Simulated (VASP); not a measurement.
# TiHg (Cmmm) in VASP: further runs

Runs on TiHg. Level: PBEsol. Tasks: single point.

Program: VASP 6.6.1. These are calculated values, not measurements. Logs are shortened: lines on timing, memory, paths and dates and some standing lists are left out, and cuts for length are marked.

## (1) The cell of the first run

Symmetry: Cmmm, No. 65, orthorhombic system. Conventional cell: a = 4.176 Å, b = 4.335 Å, c = 4.041 Å, α = 90.00°, β = 90.00°, γ = 90.00°. Within 3.8 Å of Ti (site symmetry mmm) lie 8 Hg at 2.91 to 2.96 Å and 4 Ti at 3.01 Å. Hg (site symmetry mmm) has 8 Ti at 2.91 to 2.96 Å and 4 Hg at 3.01 Å within 3.8 Å.

## (2) Single point, PBEsol (strain +0.0375 x Voigt [0, 0, 0, 0, 0, 1])

Input file INCAR:

```
SYSTEM = TiHg
PREC = Accurate
ENCUT = 520
EDIFF = 1E-6
ISMEAR = 0
SIGMA = 0.15
LREAL = .FALSE.
LASPH = .TRUE.
NELM = 80
ALGO = Fast
ISIF = 2
LWAVE = .FALSE.
LCHARG = .FALSE.
GGA = PS
NBANDS = 19
```

Input file KPOINTS:

```
Automatic mesh
0
G
  16 16 12
  0 0 0
```

Input file POSCAR:

```
TiHg
1.0
    3.0090000000      0.0564187500      0.0000000000
    0.0564187500      3.0090000000      0.0000000000
    0.0000000000      0.0000000000      4.0410000000
Ti Hg
1 1
Direct
    0.5000000000      0.5000000000      0.5000000000
    0.0000000000      0.0000000000      0.0000000000
```

Potentials or basis: VASP PAW PBE potentials, release 64 (Ti_sv, Hg).

Command:

```bash
cat potpaw_PBE.64/Ti_sv/POTCAR potpaw_PBE.64/Hg/POTCAR > POTCAR
mpirun -np 1 vasp_std > vasp.out
```

OUTCAR:

```text
SYSTEM = TiHg
   PREC = Accurate
   ENCUT = 520
   EDIFF = 1E-6
   ISMEAR = 0
   LREAL = .FALSE.
   LASPH = .TRUE.
   NELM = 80
   ISIF = 2
   GGA = PS

 ion  position               nearest neighbor table
   1  0.500  0.500  0.500-   2 2.91   2 2.91   2 2.91   2 2.91   2 2.96   2 2.96   2 2.96   2 2.96

   2  0.000  0.000  0.000-   1 2.91   1 2.91   1 2.91   1 2.91   1 2.96   1 2.96   1 2.96   1 2.96

  LATTYP: Found a base centered orthorhombic cell.
 ALAT       =     4.1755804478
 B/A-ratio  =     1.0382165605
 C/A-ratio  =     0.9677696432

  Lattice vectors:

 A1 = (  -0.0564187500,  -3.0090000000,   0.0000000000)
 A2 = (   3.0090000000,   0.0564187500,   0.0000000000)
 A3 = (   0.0000000000,   0.0000000000,   4.0410000000)

Analysis of symmetry for initial positions (statically):
=====================================================================
 Subroutine PRICEL returns:
 Original cell was already a primitive cell.

 Routine SETGRP: Setting up the symmetry group for a
 base centered orthorhombic supercell.

 Subroutine GETGRP returns: Found  8 space group operations
 (whereof  8 operations were pure point group operations)
 out of a pool of  8 trial point group operations.

The static configuration has the point symmetry D_2h.

Analysis of symmetry for dynamics (positions and initial velocities):
=====================================================================
 Subroutine PRICEL returns:
 Original cell was already a primitive cell.

 Routine SETGRP: Setting up the symmetry group for a
 base centered orthorhombic supercell.

 Subroutine GETGRP returns: Found  8 space group operations
 (whereof  8 operations were pure point group operations)
 out of a pool of  8 trial point group operations.

The dynamic configuration has the point symmetry D_2h.

 Subroutine INISYM returns: Found  8 space group operations
 (whereof  8 operations are pure point group operations),
 and found     1 'primitive' translations

----------------------------------------------------------------------------------------

                                     Primitive cell

  volume of cell :      36.5747

  direct lattice vectors                    reciprocal lattice vectors
     3.009000000  0.056418750  0.000000000     0.332453202 -0.006233498  0.000000000
     0.056418750  3.009000000  0.000000000    -0.006233498  0.332453202  0.000000000
     0.000000000  0.000000000  4.041000000     0.000000000  0.000000000  0.247463499

  length of vectors
     3.009528879  3.009528879  4.041000000     0.332511636  0.332511636  0.247463499

  position of ions in fractional coordinates (direct lattice)
     0.500000000  0.500000000  0.500000000
     0.000000000  0.000000000  0.000000000

  ion indices of the primitive-cell ions
   primitive index   ion index
                 1           1
                 2           2

----------------------------------------------------------------------------------------

 KPOINTS: Automatic mesh

Automatic generation of k-mesh.
 Grid dimensions read from file:
 generate k-points for:   16   16   12

 Generating k-lattice:

  Cartesian coordinates                     Fractional coordinates (reciprocal lattice)
     0.020778325 -0.000389594  0.000000000     0.062500000 -0.000000000  0.000000000
    -0.000389594  0.020778325  0.000000000    -0.000000000  0.062500000  0.000000000
     0.000000000  0.000000000  0.020621958     0.000000000  0.000000000  0.083333333

  Length of vectors
     0.020781977  0.020781977  0.020621958

  Shift w.r.t. Gamma in fractional coordinates (k-lattice)
     0.000000000  0.000000000  0.000000000

 Subroutine IBZKPT returns following result:
 ===========================================

 Found    511 irreducible k-points:

 Following reciprocal coordinates:
            Coordinates               Weight
  0.000000  0.000000  0.000000      1.000000
  0.062500 -0.000000  0.000000      4.000000
  0.125000 -0.000000  0.000000      4.000000
  0.187500 -0.000000  0.000000      4.000000
  0.250000 -0.000000  0.000000      4.000000
  0.312500  0.000000  0.000000      4.000000
[... 16 lines left out ...]
 -0.125000  0.062500  0.000000      4.000000
 -0.062500  0.062500  0.000000      2.000000
 [... further k-points ...]
   k-points           NKPTS =    511   k-points in BZ     NKDIM =    511   number of bands    NBANDS=     19
   number of dos      NEDOS =    301   number of ions     NIONS =      2
   total plane-waves  NPLWV =  17280
   dimension x,y,z NGX =    24 NGY =   24 NGZ =   30
   dimension x,y,z NGXF=    48 NGYF=   48 NGZF=   60
   ions per type =               1   1
   NGX,Y,Z   is equivalent  to a cutoff of  13.26, 13.26, 12.34 a.u.
   NGXF,Y,Z  is equivalent  to a cutoff of  26.52, 26.52, 24.68 a.u.
 SYSTEM =  TiHg
   PREC   = accura    normal or accurate (medium, high low for compatibility)
   ISTART =      0    job   : 0-new  1-cont  2-samecut
   ICHARG =      2    charge: 1-file 2-atom 10-const
   ISPIN  =      1    spin polarized calculation?
   LNONCOLLINEAR =      F non collinear calculations
   LSORBIT =      F    spin-orbit coupling
   LASPH  =      T    aspherical Exc in radial PAW
   ENCUT  =  520.0 eV  38.22 Ry    6.18 a.u.   5.60  5.60  7.51*2*pi/ulx,y,z
   NELM   =     80;   NELMIN=  2; NELMDL= -5     # of ELM steps
   EDIFF  = 0.1E-05   stopping-criterion for ELM
   LREAL  =      F    real-space projection
   EDIFFG = 0.1E-04   stopping-criterion for IOM
   NSW    =      0    number of steps for IOM
   IBRION =     -1    ionic relax: 0-MD 1-quasi-New 2-CG
   NFREE  =      0    steps in history (QN), initial steepest desc. (CG)
   ISIF   =      2    stress and relaxation
   ISYM   =      2    0-nonsym 1-usesym 2-fastsym
   POTIM  = 0.5000    time-step for ionic-motion
   TEBEG  =    0.0;   TEEND  =   0.0 temperature during run
   PSTRESS=    0.0 pullay stress
   NELECT =      24.0000    total number of electrons
   NUPDOWN=      -1.0000    fix difference up-down
   EMIN   =  10.00;   EMAX   =-10.00  energy-range for DOS
   EFERMI =   0.00;   METHOD = LEGACY
   ISMEAR =     0;   SIGMA  =   0.15  broadening in eV -4-tet -1-fermi 0-gaus
   EFERMI_NEDOS =   21; number of points for ismear=-14 and -15
   IALGO  =     68    algorithm
   IMIX   =      4    mixing-type and parameters
     AMIX     =   0.40;   BMIX     =  1.00
     AMIX_MAG =   1.60;   BMIX_MAG =  1.00
  volume/ion in A,a.u.               =      18.29       123.41
  Fermi-wavevector in a.u.,A,eV,Ry     =   1.422607  2.688338 27.535633  2.023812
  Thomas-Fermi vector in A             =   2.543293
   LORBIT       =      0    0 simple, 1 ext, 2 COOP (PROOUT), +10 PAW based schemes
   GGA     = PS    functional components
   LHFCALC =     F    Hartree Fock is set to
   AEXX    =    0.0000 exact exchange contribution
   IVDW    =     0    specifies the selected vdW correction
   LEPSILON=     F    determine dielectric tensor
   LRPA    =     F    only Hartree local field effects (RPA)
 non-spin polarized calculation
 RMM-DIIS sequential band-by-band and
 Gauss-broadening in eV      SIGMA  =   0.15
  energy-cutoff  :      520.00
  volume of cell :       36.57
 maximum number of plane-waves:      1005
   NGX = 11   NGY = 11   NGZ = 15

 number of electron      23.9999998 magnetization

 Free energy of the ion-electron system (eV)
  ---------------------------------------------------
  ext. energy  EPLUGINS =         0.00000000
  ---------------------------------------------------
  free energy    TOTEN  =        -9.16190566 eV

  energy without entropy =       -9.13000373  energy(sigma->0) =       -9.14595470

 E-fermi :   6.2855     XC(G=0): -11.9475

 val. band max:        6.2845572811   @ k =  -0.3125   0.1875   0.4167
 cond. band min:       6.2863554062   @ k =   0.2500  -0.0000   0.0000
 fundamental gap:      0.0017981251
 Fermi energy:         6.2855120036

 k-point     1 :       0.0000    0.0000    0.0000
  band No.  band energies     occupation
      1     -50.5627      2.00000
      2     -27.0618      2.00000
      3     -26.7153      2.00000
      4     -26.7031      2.00000
      5      -3.1361      2.00000
      6      -2.2676      2.00000
[... 11 lines left out ...]
     18      14.9347      0.00000
     19      14.9651      0.00000

 k-point     2 :       0.0625   -0.0000    0.0000
  band No.  band energies     occupation
      1     -50.5617      2.00000
      2     -27.0608      2.00000
      3     -26.7221      2.00000
      4     -26.7057      2.00000
      5      -3.0550      2.00000
      6      -2.2314      2.00000
[... 11 lines left out ...]
     18      14.6427      0.00000
     19      15.1054      0.00000

 k-point     3 :       0.1250   -0.0000    0.0000
  band No.  band energies     occupation
      1     -50.5587      2.00000
      2     -27.0580      2.00000
      3     -26.7494      2.00000
      4     -26.7053      2.00000
      5      -2.8318      2.00000
      6      -2.1089      2.00000
[... 11 lines left out ...]
     18      14.2835      0.00000
     19      15.5507      0.00000

 k-point     4 :       0.1875   -0.0000    0.0000
  band No.  band energies     occupation
      1     -50.5542      2.00000
      2     -27.0538      2.00000
      3     -26.7926      2.00000
      4     -26.7022      2.00000
      5      -2.5501      2.00000
      6      -1.8352      2.00000
[... 11 lines left out ...]
     18      14.1284      0.00000
     19      16.2369      0.00000

 k-point     5 :       0.2500   -0.0000    0.0000
  band No.  band energies     occupation
      1     -50.5489      2.00000
      2     -27.0489      2.00000
      3     -26.8435      2.00000
      4     -26.6981      2.00000
      5      -2.3314      2.00000
      6      -1.4639      2.00000
[... 11 lines left out ...]
     18      14.0444      0.00000
     19      17.1092      0.00000

 k-point     6 :       0.3125    0.0000    0.0000
  band No.  band energies     occupation
      1     -50.5435      2.00000
      2     -27.0440      2.00000
      3     -26.8941      2.00000
      4     -26.6940      2.00000
      5      -2.1884      2.00000
      6      -1.3273      2.00000
[... 11 lines left out ...]
     18      14.0132      0.00000
     19      18.1251      0.00000

 k-point     7 :       0.3750   -0.0000    0.0000
  band No.  band energies     occupation
      1     -50.5390      2.00000
      2     -27.0398      2.00000
      3     -26.9368      2.00000
      4     -26.6905      2.00000
      5      -2.0925      2.00000
      6      -1.4569      2.00000
[... 11 lines left out ...]
     18      14.0530      0.00000
     19      17.9567      0.00000

 k-point     8 :       0.4375   -0.0000    0.0000
  band No.  band energies     occupation
      1     -50.5360      2.00000
      2     -27.0370      2.00000
      3     -26.9652      2.00000
      4     -26.6881      2.00000
      5      -2.0351      2.00000
      6      -1.5412      2.00000
[... 256 lines left out ...]
 k-point    20 :      -0.3125    0.0625    0.0000
  band No.  band energies     occupation
      1     -50.5425      2.00000
      2     -27.0430      2.00000
      3     -26.8932      2.00000
      4     -26.7041      2.00000
      5      -2.1073      2.00000
      6      -1.3254      2.00000
[... 11 lines left out ...]
     18      13.9708      0.00000
     19      17.1415      0.00000

 k-point    21 :      -0.2500    0.0625    0.0000
  band No.  band energies     occupation
      1     -50.5478      2.00000
      2     -27.0479      2.00000
      3     -26.8428      2.00000
      4     -26.7083      2.00000
      5      -2.2397      2.00000
      6      -1.4415      2.00000
[... 11 lines left out ...]
     18      13.9766      0.00000
     19      16.3398      0.00000

 k-point    22 :      -0.1875    0.0625    0.0000
  band No.  band energies     occupation
      1     -50.5531      2.00000
      2     -27.0529      2.00000
      3     -26.7921      2.00000
      4     -26.7124      2.00000
      5      -2.4463      2.00000
      6      -1.8135      2.00000
[... 11 lines left out ...]
     18      14.0389      0.00000
     19      15.6372      0.00000

 k-point    23 :      -0.1250    0.0625    0.0000
  band No.  band energies     occupation
      1     -50.5576      2.00000
      2     -27.0570      2.00000
      3     -26.7494      2.00000
      4     -26.7151      2.00000
      5      -2.7324      2.00000
      6      -2.0841      2.00000
[... 11 lines left out ...]
     18      14.1981      0.00000
     19      15.1032      0.00000

 k-point    24 :      -0.0625    0.0625    0.0000
  band No.  band energies     occupation
      1     -50.5606      2.00000
      2     -27.0598      2.00000
      3     -26.7252      2.00000
      4     -26.7123      2.00000
      5      -2.9663      2.00000
      6      -2.1991      2.00000
[... 11 lines left out ...]
     18      14.5962      0.00000
     19      14.8579      0.00000

 [... further k-points ...]

------------------------ aborting loop because EDIFF is reached ----------------------------------------

  FORCE on cell =-STRESS in cart. coord.  units (eV):
  Direction    XX          YY          ZZ          XY          YZ          ZX
  --------------------------------------------------------------------------------------
  -------------------------------------------------------------------------------------
  Total       -0.5493390     -0.5493390     -0.3835976     -0.3014867      0.0000000      0.0000000
  in kB      -24.0641465    -24.0641465    -16.8037418    -13.2068198      0.0000000      0.0000000
  external PRESSURE =     -21.6440116 kB  Pullay stress =       0.0000000 kB

 VOLUME and BASIS-vectors are now :
 -----------------------------------------------------------------------------
  energy-cutoff  :      520.00
  volume of cell :       36.57
      direct lattice vectors                 reciprocal lattice vectors
     3.009000000  0.056418750  0.000000000     0.332453202 -0.006233498  0.000000000
     0.056418750  3.009000000  0.000000000    -0.006233498  0.332453202  0.000000000
     0.000000000  0.000000000  4.041000000     0.000000000  0.000000000  0.247463499

 POSITION                                       TOTAL-FORCE (eV/Angst)
 -----------------------------------------------------------------------------------
      1.53271      1.53271      2.02050        -0.000000      0.000000      0.000000
      0.00000      0.00000      0.00000         0.000000      0.000000      0.000000
 -----------------------------------------------------------------------------------
    total drift:                                0.000000      0.000000     -0.000000

  FREE ENERGIE OF THE ION-ELECTRON SYSTEM (eV)
  ---------------------------------------------------
  free  energy   TOTEN  =        -9.1619056609 eV

  energy  without entropy=       -9.1300037336  energy(sigma->0) =       -9.14595470
```

It took 16 min on 1 thread of Oxide Virtual Turin-like, shared host; peak memory 0.42 GiB.

Results:

* Free energy: -9.1619 eV
* Pressure: -2.2 GPa
* Band gap on the k mesh: zero (bands 12 and 13 overlap by 1.18 eV)

Levels at points of the mesh, in eV from the Fermi level:
| k point | band 10 | band 11 | band 12 | band 13 | band 14 | band 15 |
| --- | --- | --- | --- | --- | --- | --- |
| (0.00, 0.00, 0.00) | -6.52 | -0.44 | -0.30 | 1.22 | 1.94 | 1.98 |
| (0.50, 0.00, 0.00) | -3.80 | -3.52 | -1.05 | -0.43 | 1.19 | 1.76 |
| (0.50, 0.50, 0.00) | -2.15 | -0.03 | 0.56 | 1.13 | 1.27 | 1.38 |
| (0.00, 0.00, 0.50) | -6.44 | -4.70 | -0.72 | 0.75 | 1.16 | 1.27 |
| (0.50, 0.00, 0.50) | -3.62 | -1.75 | -0.79 | -0.26 | 1.64 | 1.98 |
| (0.50, 0.50, 0.50) | -2.07 | -1.83 | -1.58 | 1.20 | 1.62 | 3.20 |

Caveat: the cell differs from its parent crystal (strain +0.0375 x Voigt [0, 0, 0, 0, 0, 1]); the PAW data sets were made with another functional, which shifts forces and pressure a little; spin-orbit coupling is left out, which moves the levels of the heavy elements.

(Continued in part 2 of 2.)
